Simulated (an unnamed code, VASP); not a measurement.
# Na2CaMgP2O8 in two plane-wave programs, part 3 of 3

Aim: how closely do two programs agree when they are given the same cell, functional and k mesh? The cell is taken from a series of runs on this material, whose earlier steps may have relaxed, scaled, displaced or heated it; both programs get it as it stands.

VASP 6.6.1 and the unnamed code.

So far: The structure; the unnamed code: dielectric response, LDA; VASP: dielectric response, LDA.

## (3) VASP: dielectric response, LDA (continued)

Level of this step: LDA; plane waves and PAW (Na_pv, Ca_sv, Mg, P, O) (VASP).

Numbers of over 12 decimals in the logs are rounded to 6 here.

OUTCAR, selected parts (step 3):

```text
ion  position               nearest neighbor table
   1  0.333  0.667  0.704-   7 2.06
   2  0.667  0.333  0.296-   8 2.06
   3  0.000  0.000  0.500-  11 2.30  13 2.30  10 2.30  14 2.30   9 2.30  12 2.30
   4  0.000  0.000  0.000-  11 2.54  13 2.54  10 2.54  14 2.54   9 2.54  12 2.54
   5  0.333  0.667  0.197-   7 1.50   9 1.56  11 1.56  10 1.56
   6  0.667  0.333  0.803-   8 1.50  12 1.56  13 1.56  14 1.56
   7  0.333  0.667  0.989-   5 1.50   1 2.06
   8  0.667  0.333  0.011-   6 1.50   2 2.06
   9  0.174  0.826  0.272-   5 1.56   3 2.30   4 2.54
  10  0.174  0.349  0.272-   5 1.56   3 2.30   4 2.54
  11  0.651  0.826  0.272-   5 1.56   3 2.30   4 2.54
  12  0.826  0.174  0.728-   6 1.56   3 2.30   4 2.54
  13  0.349  0.174  0.728-   6 1.56   3 2.30   4 2.54
  14  0.826  0.651  0.728-   6 1.56   3 2.30   4 2.54

  LATTYP: Found a hexagonal cell.
 ALAT       =     5.3090000000
 C/A-ratio  =     1.3631569034

 Subroutine GETGRP returns: Found 12 space group operations
 (whereof 12 operations were pure point group operations)

The static configuration has the point symmetry D_3d.

 Found     24 irreducible k-points:

   k-points           NKPTS =     24   k-points in BZ     NKDIM =     24   number of bands    NBANDS=     56

   dimension x,y,z NGX =    40 NGY =   40 NGZ =   54
   dimension x,y,z NGXF=    80 NGYF=   80 NGZF=  108

   ENCUT  =  520.0 eV  38.22 Ry    6.18 a.u.   9.87  9.87 13.46*2*pi/ulx,y,z

   NELECT =      84.0000    total number of electrons

 k-points in reciprocal lattice and weights: Automatic mesh
   0.00000000  0.00000000  0.00000000       0.007
   0.16666667  0.00000000  0.00000000       0.042
   0.33333333  0.00000000  0.00000000       0.042
   0.50000000  0.00000000  0.00000000       0.021
   0.16666667  0.16666667  0.00000000       0.042
   0.33333333  0.16666667  0.00000000       0.083
   0.33333333  0.33333333  0.00000000       0.014
   0.00000000  0.00000000  0.25000000       0.014
   0.16666667  0.00000000  0.25000000       0.042
[...]
0.33333333  0.16666667  0.50000000       0.083
   0.33333333  0.33333333  0.50000000       0.014

 average (electrostatic) potential at core
       1 -44.2497       2 -44.2497       3 -44.7415       4 -39.7734       5 -87.8793
       6 -87.8793       7 -72.3958       8 -72.3958       9 -73.1091      10 -73.1091
      11 -73.1091      12 -73.1091      13 -73.1091      14 -73.1091

  Total       -5.0340361     -5.0340361    -10.3008571      0.0000000      0.0000000      0.0000000
  in kB      -45.6575130    -45.6575130    -93.4263299      0.0000000      0.0000000      0.0000000
  external PRESSURE =     -61.5804519 kB  Pullay stress =       0.0000000 kB

  energy-cutoff  :      520.00
  volume of cell :      176.65
      direct lattice vectors                 reciprocal lattice vectors
     5.309000000  0.000000000  0.000000000     0.188359390  0.108749344  0.000000000
    -2.654500000  4.597728869  0.000000000     0.000000000  0.217498689  0.000000000
     0.000000000  0.000000000  7.237000000     0.000000000  0.000000000  0.138178803

 POSITION                                       TOTAL-FORCE (eV/Angst)
 -----------------------------------------------------------------------------------
     -0.00000      3.06515      5.09702         0.000000      0.000000     -0.005459
      2.65450      1.53258      2.13998         0.000000      0.000000      0.005459
      0.00000      0.00000      3.61850         0.000000      0.000000      0.000000
      0.00000      0.00000      0.00000         0.000000      0.000000      0.000000
     -0.00000      3.06515      1.42624         0.000000      0.000000     -0.068212
      2.65450      1.53258      5.81076         0.000000      0.000000      0.068212
     -0.00000      3.06515      7.15978         0.000000      0.000000      0.101524
      2.65450      1.53258      0.07722         0.000000      0.000000     -0.101524
     -1.26570      3.79591      1.96604         0.081504     -0.047056     -0.045286
      0.00000      1.60365      1.96604         0.000000      0.094112     -0.045286
      1.26570      3.79591      1.96604        -0.081504     -0.047056     -0.045286
      3.92020      0.80182      5.27096        -0.081504      0.047056      0.045286
      1.38880      0.80182      5.27096         0.081504      0.047056      0.045286
      2.65450      2.99408      5.27096        -0.000000     -0.094112      0.045286
 -----------------------------------------------------------------------------------
    total drift:                                0.000000     -0.000000     -0.000000

 MACROSCOPIC STATIC DIELECTRIC TENSOR (including local field effects in DFT)
 ------------------------------------------------------
           2.764511     0.000000     0.000000
          -0.000000     2.764511     0.000000
          -0.000000     0.000000     2.851122
 ------------------------------------------------------

 PIEZOELECTRIC TENSOR (including local field effects)  for field in x, y, z        (C/m^2)
          XX          YY          ZZ          XY          YZ          ZX
  --------------------------------------------------------------------------------
  x     0.00000     0.00000     0.00000     0.00000     0.00000     0.00000
  y     0.00000     0.00000     0.00000     0.00000     0.00000     0.00000
  z     0.00000     0.00000     0.00000     0.00000     0.00000     0.00000

 BORN EFFECTIVE CHARGES (including local field effects) (in |e|, cummulative output)
 ---------------------------------------------------------------------------------
 ion    1
    1     1.12274     0.00000     0.00000
    2     0.00000     1.12274     0.00000
    3    -0.00000     0.00000     1.10534
 ion    2
    1     1.12274     0.00000     0.00000
    2     0.00000     1.12274     0.00000
    3     0.00000     0.00000     1.10534
 ion    3
    1     2.27305     0.00000     0.00000
    2     0.00000     2.27305    -0.00000
    3    -0.00000     0.00000     3.13487
 ion    4
    1     2.56880     0.00000     0.00000
    2     0.00000     2.56880    -0.00000
    3     0.00000     0.00000     2.34463
 ion    5
    1     3.41705     0.00000     0.00000
    2     0.00000     3.41705    -0.00000
    3    -0.00000     0.00000     2.98571
 ion    6
    1     3.41705     0.00000     0.00000
    2     0.00000     3.41705    -0.00000
    3     0.00000     0.00000     2.98571
 ion    7
    1    -1.31844     0.00000     0.00000
    2     0.00000    -1.31844     0.00000
    3     0.00000    -0.00000    -2.07430
 ion    8
    1    -1.31844     0.00000     0.00000
    2    -0.00000    -1.31844     0.00000
    3     0.00000    -0.00000    -2.07430
 ion    9
    1    -2.19515     0.54454     0.46629
    2     0.54454    -1.56636    -0.26921
    3     0.37729    -0.21783    -1.58550
 ion   10
    1    -1.25197     0.00000     0.00000
    2     0.00000    -2.50954     0.53842
    3     0.00000     0.43566    -1.58550
 ion   11
    1    -2.19515    -0.54454    -0.46629
    2    -0.54454    -1.56636    -0.26921
    3    -0.37729    -0.21783    -1.58550
 ion   12
    1    -2.19515     0.54454     0.46629
    2     0.54454    -1.56636    -0.26921
    3     0.37729    -0.21783    -1.58550
 ion   13
    1    -2.19515    -0.54454    -0.46629
    2    -0.54454    -1.56636    -0.26921
    3    -0.37729    -0.21783    -1.58550
 ion   14
    1    -1.25197     0.00000     0.00000
    2     0.00000    -2.50954     0.53842
    3     0.00000     0.43566    -1.58550
```

Energies printed during the response cycles are not total energies of the cell.

## (4) Differences

Known differences besides the potentials themselves: fixed occupations in the unnamed code, narrow Gaussian smearing in VASP; the data sets hold 96 valence electrons in the unnamed code (on its default PAW (the set named soft_2) files) and 84 in VASP; the cutoff is 420 eV in the unnamed code and 520 eV in VASP; VASP's log shows a relativistic correction to its local exchange, the unnamed code's none. Total energies have different zeros and are not compared.

The two programs side by side:

```tsv
quantity	unnamed code	VASP	difference
ε∞ xx	2.78	2.76	+0.60 %
ε∞ yy	2.78	2.76	+0.60 %
ε∞ zz	2.87	2.85	+0.58 %
Born charge of Na1 (mean of the diagonal) (e)	1.11	1.12	0.00
Born charge of Ca3 (mean of the diagonal) (e)	2.56	2.56	0.00
Born charge of Mg4 (mean of the diagonal) (e)	2.50	2.49	+0.01
Born charge of P5 (mean of the diagonal) (e)	3.32	3.27	+0.05
Born charge of O7 (mean of the diagonal) (e)	-1.59	-1.57	-0.02
```

## (5) Results

| Item | Value |
| --- | --- |
| difference in ε∞ xx (dielectric response, LDA) | 0.60 % |

In words: The difference in ε∞ xx is 0.60 % (dielectric response, LDA), within the 5 % picked in this series as the mark of a large difference. The data sets hold unlike numbers of valence electrons (96 in the unnamed code and 84 in VASP), so part of the differences may come from the potentials. How closely two codes agree says nothing of how well the functional describes the real material.

What the underlying runs cost (dielectric response, LDA, Na2CaMgP2O8, 14 atoms, k-mesh 6×6×4), on shared hosts:

| program | cutoff | hardware | wall time |
| --- | --- | --- | --- |
| VASP | 520 eV | 4 MPI ranks of Intel Xeon 6975P-C (Granite Rapids) | not given |
| unnamed code | 420 eV | 1 × NVIDIA H100 80GB HBM3 (shared by up to 6 runs) with 3 threads of AMD EPYC 7R13 (Zen 3) | 41 s |

[Lines on the potential files, build, host, timing and source positions are cut from VASP's logs without a mark.]

[Logs are printed without paths, hosts, clocks, repeated set-up lines and the standing remarks that a program may print on its own settings, such as how far it seeks lower states.]

[Hosts, paths, dates, database ids (printed as entryN), source tags and the programs' standing remarks are cut or masked in the printed files.]

[VASP runs that did not converge can be left out without a line of their own.]
